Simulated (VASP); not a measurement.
# ScGa3 (Pm-3m) in VASP: a series of runs

ScGa3 is run at these levels: r2SCAN; tasks: single point.

All numbers are computed with VASP 6.6.1; they aren't measurements. Logs are shortened: lines on timing, memory, paths and dates and some standing lists are left out, and cuts for length are marked.

**1. The cell of the first run**

It takes space group Pm-3m (No. 221, cubic). The conventional cell has a = 4.052 Å, b = 4.052 Å, c = 4.052 Å, α = 90.00°, β = 90.00°, γ = 90.00°. Sc (site symmetry m-3m) has 12 Ga at 2.87 Å within 3.8 Å. Ga (site symmetry 4/mmm) has 4 Sc at 2.87 Å and 8 Ga at 2.87 Å within 3.8 Å.

**2. Single point, r2SCAN**

Contents of POSCAR:

```
ScGa3
1.0
    4.0519857400      0.0000000000      0.0000000000
    0.0000000000      4.0519857400      0.0000000000
    0.0000000000      0.0000000000      4.0519857400
Sc Ga
1 3
Direct
    0.0000000000      0.0000000000      0.0000000000
    0.0000000000      0.5000000000      0.5000000000
    0.5000000000      0.0000000000      0.5000000000
    0.5000000000      0.5000000000      0.0000000000
```

Contents of INCAR.step1:

```
ALGO = Normal
EDIFF = 1E-4
ENCUT = 520
GGA = PE
ISMEAR = -1
LASPH = True
LCHARG = False
LREAL = False
LWAVE = True
NBANDS = 33
NELM = 80
PREC = Accurate
SIGMA = 0.1
```

Contents of INCAR.step2:

```
ALGO = Normal
EDIFF = 1E-7
ENCUT = 520
ISIF = 2
ISMEAR = -1
ISTART = 1
LASPH = True
LCHARG = True
LELF = True
LMIXTAU = True
LREAL = False
LVHAR = True
LWAVE = False
METAGGA = R2SCAN
NBANDS = 33
NELM = 80
PREC = Accurate
SIGMA = 0.1
```

Contents of KPOINTS:

```
k-points
0
Gamma
  8 8 8
```

Potentials or basis: VASP PAW PBE potentials, release 64 (Sc_sv, Ga_d).

Launch:

```sh
$ cat potpaw_PBE.64/Sc_sv/POTCAR potpaw_PBE.64/Ga_d/POTCAR > POTCAR
$ cp INCAR.step1 INCAR
$ mpirun -np 1 vasp_std > vasp.out
$ cp INCAR.step2 INCAR
$ mpirun -np 1 vasp_std > vasp.out
```

OUTCAR:

```text
EDIFF = 1E-7
   ENCUT = 520
   ISIF = 2
   ISMEAR = -1
   ISTART = 1
   LASPH = True
   LREAL = False
   METAGGA = R2SCAN
   NELM = 80
   PREC = Accurate

 ion  position               nearest neighbor table
   1  0.000  0.000  0.000-   2 2.87   3 2.87   4 2.87   2 2.87   3 2.87   2 2.87   4 2.87   2 2.87
                             3 2.87   4 2.87   3 2.87   4 2.87
   2  0.000  0.500  0.500-   1 2.87   3 2.87   4 2.87   1 2.87   4 2.87   1 2.87   3 2.87   1 2.87
                             3 2.87   4 2.87   4 2.87   3 2.87
   3  0.500  0.000  0.500-   1 2.87   2 2.87   4 2.87   1 2.87   4 2.87   2 2.87   4 2.87   4 2.87
                             1 2.87   2 2.87   1 2.87   2 2.87
   4  0.500  0.500  0.000-   1 2.87   2 2.87   3 2.87   2 2.87   3 2.87   1 2.87   3 2.87   3 2.87
                             1 2.87   2 2.87   2 2.87   1 2.87

  LATTYP: Found a simple cubic cell.
 ALAT       =     4.0519857400

  Lattice vectors:

 A1 = (   4.0519857400,   0.0000000000,   0.0000000000)
 A2 = (   0.0000000000,   4.0519857400,   0.0000000000)
 A3 = (   0.0000000000,   0.0000000000,   4.0519857400)

Analysis of symmetry for initial positions (statically):
=====================================================================
 Subroutine PRICEL returns:
 Original cell was already a primitive cell.

 Routine SETGRP: Setting up the symmetry group for a
 simple cubic supercell.

 Subroutine GETGRP returns: Found 48 space group operations
 (whereof 48 operations were pure point group operations)
 out of a pool of 48 trial point group operations.

The static configuration has the point symmetry O_h .

Analysis of symmetry for dynamics (positions and initial velocities):
=====================================================================
 Subroutine PRICEL returns:
 Original cell was already a primitive cell.

 Routine SETGRP: Setting up the symmetry group for a
 simple cubic supercell.

 Subroutine GETGRP returns: Found 48 space group operations
 (whereof 48 operations were pure point group operations)
 out of a pool of 48 trial point group operations.

The dynamic configuration has the point symmetry O_h .

 Subroutine INISYM returns: Found 48 space group operations
 (whereof 48 operations are pure point group operations),
 and found     1 'primitive' translations

----------------------------------------------------------------------------------------

                                     Primitive cell

  volume of cell :      66.5279

  direct lattice vectors                    reciprocal lattice vectors
     4.051985740  0.000000000  0.000000000     0.246792576  0.000000000  0.000000000
     0.000000000  4.051985740  0.000000000     0.000000000  0.246792576  0.000000000
     0.000000000  0.000000000  4.051985740     0.000000000  0.000000000  0.246792576

  length of vectors
     4.051985740  4.051985740  4.051985740     0.246792576  0.246792576  0.246792576

  position of ions in fractional coordinates (direct lattice)
     0.000000000  0.000000000  0.000000000
     0.000000000  0.500000000  0.500000000
     0.500000000  0.000000000  0.500000000
     0.500000000  0.500000000  0.000000000

  ion indices of the primitive-cell ions
   primitive index   ion index
                 1           1
                 2           2
                 3           3
                 4           4

----------------------------------------------------------------------------------------

 KPOINTS: k-points

Automatic generation of k-mesh.
 Grid dimensions read from file:
 generate k-points for:    8    8    8

 Generating k-lattice:

  Cartesian coordinates                     Fractional coordinates (reciprocal lattice)
     0.030849072  0.000000000  0.000000000     0.125000000  0.000000000  0.000000000
     0.000000000  0.030849072  0.000000000     0.000000000  0.125000000  0.000000000
     0.000000000  0.000000000  0.030849072     0.000000000  0.000000000  0.125000000

  Length of vectors
     0.030849072  0.030849072  0.030849072

  Shift w.r.t. Gamma in fractional coordinates (k-lattice)
     0.000000000  0.000000000  0.000000000

 Subroutine IBZKPT returns following result:
 ===========================================

 Found     35 irreducible k-points:

 Following reciprocal coordinates:
            Coordinates               Weight
  0.000000  0.000000  0.000000      1.000000
  0.125000  0.000000  0.000000      6.000000
  0.250000  0.000000  0.000000      6.000000
  0.375000  0.000000  0.000000      6.000000
  0.500000  0.000000  0.000000      3.000000
  0.125000  0.125000  0.000000     12.000000
[... 16 lines left out ...]
  0.375000  0.375000  0.125000     24.000000
  0.500000  0.375000  0.125000     24.000000
 [... further k-points ...]
   k-points           NKPTS =     35   k-points in BZ     NKDIM =     35   number of bands    NBANDS=     33
   number of dos      NEDOS =    301   number of ions     NIONS =      4
   total plane-waves  NPLWV =  27000
   dimension x,y,z NGX =    30 NGY =   30 NGZ =   30
   dimension x,y,z NGXF=    60 NGYF=   60 NGZF=   60
   ions per type =               1   3
   NGX,Y,Z   is equivalent  to a cutoff of  12.31, 12.31, 12.31 a.u.
   NGXF,Y,Z  is equivalent  to a cutoff of  24.62, 24.62, 24.62 a.u.
 SYSTEM =  unknown system
   PREC   = accura    normal or accurate (medium, high low for compatibility)
   ISTART =      1    job   : 0-new  1-cont  2-samecut
   ICHARG =      0    charge: 1-file 2-atom 10-const
   ISPIN  =      1    spin polarized calculation?
   LNONCOLLINEAR =      F non collinear calculations
   LSORBIT =      F    spin-orbit coupling
   LASPH  =      T    aspherical Exc in radial PAW
   ENCUT  =  520.0 eV  38.22 Ry    6.18 a.u.   7.53  7.53  7.53*2*pi/ulx,y,z
   NELM   =     80;   NELMIN=  2; NELMDL=  0     # of ELM steps
   EDIFF  = 0.1E-06   stopping-criterion for ELM
   LREAL  =      F    real-space projection
   EDIFFG = 0.1E-05   stopping-criterion for IOM
   NSW    =      0    number of steps for IOM
   IBRION =     -1    ionic relax: 0-MD 1-quasi-New 2-CG
   NFREE  =      0    steps in history (QN), initial steepest desc. (CG)
   ISIF   =      2    stress and relaxation
   ISYM   =      2    0-nonsym 1-usesym 2-fastsym
   POTIM  = 0.5000    time-step for ionic-motion
   TEBEG  =    0.0;   TEEND  =   0.0 temperature during run
   PSTRESS=    0.0 pullay stress
   NELECT =      50.0000    total number of electrons
   NUPDOWN=      -1.0000    fix difference up-down
   EMIN   =  10.00;   EMAX   =-10.00  energy-range for DOS
   EFERMI =   0.00;   METHOD = LEGACY
   ISMEAR =    -1;   SIGMA  =   0.10  broadening in eV -4-tet -1-fermi 0-gaus
   EFERMI_NEDOS =   21; number of points for ismear=-14 and -15
   IALGO  =     38    algorithm
   IMIX   =      4    mixing-type and parameters
     AMIX     =   0.40;   BMIX     =  1.00
     AMIX_MAG =   1.60;   BMIX_MAG =  1.00
  volume/ion in A,a.u.               =      16.63       112.24
  Fermi-wavevector in a.u.,A,eV,Ry     =   1.488436  2.812737 30.142927  2.215443
  Thomas-Fermi vector in A             =   2.601471
   LORBIT       =      0    0 simple, 1 ext, 2 COOP (PROOUT), +10 PAW based schemes
   METAGGA = R2SCAN    functional components
   LHFCALC =     F    Hartree Fock is set to
   AEXX    =    0.0000 exact exchange contribution
   IVDW    =     0    specifies the selected vdW correction
   LEPSILON=     F    determine dielectric tensor
   LRPA    =     F    only Hartree local field effects (RPA)
 non-spin polarized calculation
  energy-cutoff  :      520.00
  volume of cell :       66.53
 maximum number of plane-waves:      1856
   NGX = 15   NGY = 15   NGZ = 15

 number of electron      50.0000066 magnetization

 Free energy of the ion-electron system (eV)
  ---------------------------------------------------
  ext. energy  EPLUGINS =         0.00000000
  ---------------------------------------------------
  free energy    TOTEN  =       -47.78686853 eV

  energy without entropy =      -47.74150499  energy(sigma->0) =      -47.76418676

 E-fermi :   6.7806     XC(G=0): -12.7963

 val. band max:        6.7377797861   @ k =   0.3750   0.0000   0.0000
 cond. band min:       6.7936387171   @ k =   0.5000   0.2500   0.0000
 fundamental gap:      0.0558589310
 Fermi energy:         6.7805909584

 k-point     1 :       0.0000    0.0000    0.0000
  band No.  band energies     occupation
      1     -44.6631      2.00000
      2     -22.3856      2.00000
      3     -22.3856      2.00000
      4     -22.3856      2.00000
      5      -9.0397      2.00000
      6      -9.0221      2.00000
[... 25 lines left out ...]
     32      11.9984      0.00000
     33      11.9984      0.00000

 k-point     2 :       0.1250    0.0000    0.0000
  band No.  band energies     occupation
      1     -44.6629      2.00000
      2     -22.3915      2.00000
      3     -22.3854      2.00000
      4     -22.3854      2.00000
      5      -9.0250      2.00000
      6      -9.0175      2.00000
[... 25 lines left out ...]
     32      12.2007      0.00000
     33      12.2007      0.00000

 k-point     3 :       0.2500    0.0000    0.0000
  band No.  band energies     occupation
      1     -44.6623      2.00000
      2     -22.4057      2.00000
      3     -22.3848      2.00000
      4     -22.3848      2.00000
      5      -9.0058      2.00000
      6      -8.9855      2.00000
[... 25 lines left out ...]
     32      12.0770      0.00000
     33      12.5588      0.00000

 k-point     4 :       0.3750    0.0000    0.0000
  band No.  band energies     occupation
      1     -44.6618      2.00000
      2     -22.4198      2.00000
      3     -22.3843      2.00000
      4     -22.3843      2.00000
      5      -8.9932      2.00000
      6      -8.9368      2.00000
[... 673 lines left out ...]
     32      12.4235      0.00000
     33      13.0657      0.00000

 k-point    23 :       0.3750    0.3750    0.1250
  band No.  band energies     occupation
      1     -44.6603      2.00000
      2     -22.4146      2.00000
      3     -22.4133      2.00000
      4     -22.3874      2.00000
      5      -8.9276      2.00000
      6      -8.8923      2.00000
[... 25 lines left out ...]
     32      11.4134      0.00000
     33      13.8440      0.00000

 k-point    24 :       0.5000    0.3750    0.1250
  band No.  band energies     occupation
      1     -44.6600      2.00000
      2     -22.4190      2.00000
      3     -22.4131      2.00000
      4     -22.3871      2.00000
      5      -8.9072      2.00000
      6      -8.8831      2.00000
[... 25 lines left out ...]
     32      12.2959      0.00000
     33      12.7294      0.00000

 [... further k-points ...]

------------------------ aborting loop because EDIFF is reached ----------------------------------------

  FORCE on cell =-STRESS in cart. coord.  units (eV):
  Direction    XX          YY          ZZ          XY          YZ          ZX
  --------------------------------------------------------------------------------------
  -------------------------------------------------------------------------------------
  Total        0.7575718      0.7575718      0.7575718      0.0000000      0.0000000     -0.0000000
  in kB       18.2444460     18.2444460     18.2444460      0.0000000      0.0000000     -0.0000000
  external PRESSURE =      18.2444460 kB  Pullay stress =       0.0000000 kB

 VOLUME and BASIS-vectors are now :
 -----------------------------------------------------------------------------
  energy-cutoff  :      520.00
  volume of cell :       66.53
      direct lattice vectors                 reciprocal lattice vectors
     4.051985740  0.000000000  0.000000000     0.246792576  0.000000000  0.000000000
     0.000000000  4.051985740  0.000000000     0.000000000  0.246792576  0.000000000
     0.000000000  0.000000000  4.051985740     0.000000000  0.000000000  0.246792576

 POSITION                                       TOTAL-FORCE (eV/Angst)
 -----------------------------------------------------------------------------------
      0.00000      0.00000      0.00000         0.000000      0.000000      0.000000
      0.00000      2.02599      2.02599         0.000000      0.000000      0.000000
      2.02599      0.00000      2.02599         0.000000      0.000000      0.000000
      2.02599      2.02599      0.00000         0.000000      0.000000      0.000000
 -----------------------------------------------------------------------------------
    total drift:                                0.000000      0.000000     -0.000000

  FREE ENERGIE OF THE ION-ELECTRON SYSTEM (eV)
  ---------------------------------------------------
  free  energy   TOTEN  =       -47.7868685257 eV

  energy  without entropy=      -47.7415049936  energy(sigma->0) =      -47.76418676
```

It took 2 min on 1 thread of Intel Xeon 6975P-C (Granite Rapids), shared host; peak memory 0.21 GiB.

Results:

* Free energy: -47.7869 eV
* Pressure: 1.8 GPa
* Band gap on the k mesh: zero (bands 25 and 26 overlap by 3.82 eV)

Caveat: the PAW data sets were made with another functional, which shifts forces and pressure a little.

**3. Single point, r2SCAN**

This run uses another cell than the first one, of 16.97 Å³/atom.

Contents of POSCAR:

```
ScGa3
1.0
    4.0793648532      0.0000000000      0.0000000000
    0.0000000000      4.0793648532      0.0000000000
    0.0000000000      0.0000000000      4.0793648532
Sc Ga
1 3
Direct
    0.0000000000      0.0000000000      0.0000000000
    0.0000000000      0.5000000000      0.5000000000
    0.5000000000      0.0000000000      0.5000000000
    0.5000000000      0.5000000000      0.0000000000
```

Contents of INCAR.step1:

```
PREC = Accurate
ENCUT = 520
ISMEAR = -1
SIGMA = 0.1
LREAL = F
LASPH = T
NELM = 80
NBANDS = 33
GGA = PE
ALGO = Normal
EDIFF = 1E-4
LWAVE = T
LCHARG = F
```

Contents of INCAR.step2:

```
PREC = Accurate
ENCUT = 520
EDIFF = 1E-7
ISMEAR = -1
SIGMA = 0.1
LREAL = F
LASPH = T
NELM = 80
ALGO = Normal
ISIF = 2
LWAVE = F
LCHARG = T
METAGGA = R2SCAN
LMIXTAU = T
LELF = T
LVHAR = T
NBANDS = 33
ISTART = 1
```

Contents of KPOINTS:

```
Automatic mesh
0
Gamma
  8 8 8
```

Potentials or basis: VASP PAW PBE potentials, release 64 (Sc_sv, Ga_d).

Launch:

```sh
$ cat potpaw_PBE.64/Sc_sv/POTCAR potpaw_PBE.64/Ga_d/POTCAR > POTCAR
$ cp INCAR.step1 INCAR
$ mpirun -np 1 vasp_std > vasp.out
$ cp INCAR.step2 INCAR
$ mpirun -np 1 vasp_std > vasp.out
```

Wall time 2 min (1 thread of Intel Xeon 6975P-C (Granite Rapids), shared host); peak memory 0.21 GiB.

The run converged. Its results:

* Free energy: -47.7950 eV
* Pressure: 0.2 GPa
* Band gap on the k mesh: zero (bands 25 and 26 overlap by 3.74 eV)

Levels at points of the mesh, in eV from the Fermi level:
```csv
k point,band 21,band 22,band 23,band 24,band 25,band 26,band 27,band 28,band 29,band 30
"(0.00, 0.00, 0.00)",-3.31,-3.31,-2.27,-2.27,-2.27,1.84,1.84,1.84,3.40,3.85
"(0.50, 0.00, 0.00)",-8.66,-1.89,-1.89,-1.32,-1.16,1.39,1.39,1.96,2.11,2.68
"(0.50, 0.50, 0.00)",-6.96,-6.96,-4.76,-0.53,-0.53,1.54,1.97,2.50,2.50,3.41
"(0.50, 0.50, 0.50)",-5.99,-5.99,-4.85,-3.47,-3.47,-3.47,2.62,2.76,2.76,3.91
```

Caveat: the PAW data sets were made with another functional, which shifts forces and pressure a little.

**4. Single point, r2SCAN**

This run uses another cell than the first one, of 16.97 Å³/atom.

Contents of POSCAR:

```
ScGa3
1.0
    4.0793648500      0.0000000000      0.0000000000
    0.0000000000      4.0793648500      0.0000000000
    0.0000000000      0.0000000000      4.0793648500
Sc Ga
1 3
Direct
    0.0000000000      0.0000000000      0.0000000000
    0.0000000000      0.5000000000      0.5000000000
    0.5000000000      0.0000000000      0.5000000000
    0.5000000000      0.5000000000      0.0000000000
```

Contents of INCAR.step1:

```
ALGO = Normal
EDIFF = 1E-4
ENCUT = 520
GGA = PE
ISMEAR = -1
LASPH = T
LCHARG = F
LREAL = F
LWAVE = T
NBANDS = 33
NELM = 60
PREC = Accurate
SIGMA = 0.1
```

Contents of INCAR.step2:

```
ALGO = Normal
EDIFF = 1E-7
ENCUT = 520
ISIF = 2
ISMEAR = -1
ISTART = 1
LASPH = T
LCHARG = F
LMIXTAU = T
LREAL = F
LWAVE = F
METAGGA = R2SCAN
NBANDS = 33
NELM = 60
PREC = Accurate
SIGMA = 0.1
```

Contents of KPOINTS:

```
k-points
0
Gamma
  8 8 8
```

Launch:

```sh
$ cat potpaw_PBE.64/Sc_sv/POTCAR potpaw_PBE.64/Ga_d/POTCAR > POTCAR
$ cp INCAR.step1 INCAR
$ mpirun -np 1 vasp_std > vasp.out
$ cp INCAR.step2 INCAR
$ mpirun -np 1 vasp_std > vasp.out
```

Wall time 2 min (1 thread of Intel Xeon 6975P-C (Granite Rapids), shared host); peak memory 0.21 GiB.

The run converged. Its results:

| Quantity | Value |
| --- | --- |
| Free energy | -47.7950 eV |
| Pressure | 0.2 GPa |
| Band gap on the k mesh | zero (bands 25 and 26 overlap by 3.74 eV) |

Levels at points of the mesh, in eV from the Fermi level:
```csv
k point,band 22,band 23,band 24,band 25,band 26,band 27,band 28,band 29
"(0.00, 0.00, 0.00)",-3.31,-2.27,-2.27,-2.27,1.84,1.84,1.84,3.40
"(0.50, 0.00, 0.00)",-1.89,-1.89,-1.32,-1.16,1.39,1.39,1.96,2.11
"(0.50, 0.50, 0.00)",-6.96,-4.76,-0.53,-0.53,1.54,1.97,2.50,2.50
"(0.50, 0.50, 0.50)",-5.99,-4.85,-3.47,-3.47,-3.47,2.62,2.76,2.76
```

Caveat: the PAW data sets were made with another functional, which shifts forces and pressure a little.

(Part 1 of 2 ends here.)

The gap in the log of VASP goes by the Fermi energy; the results here count the filled bands.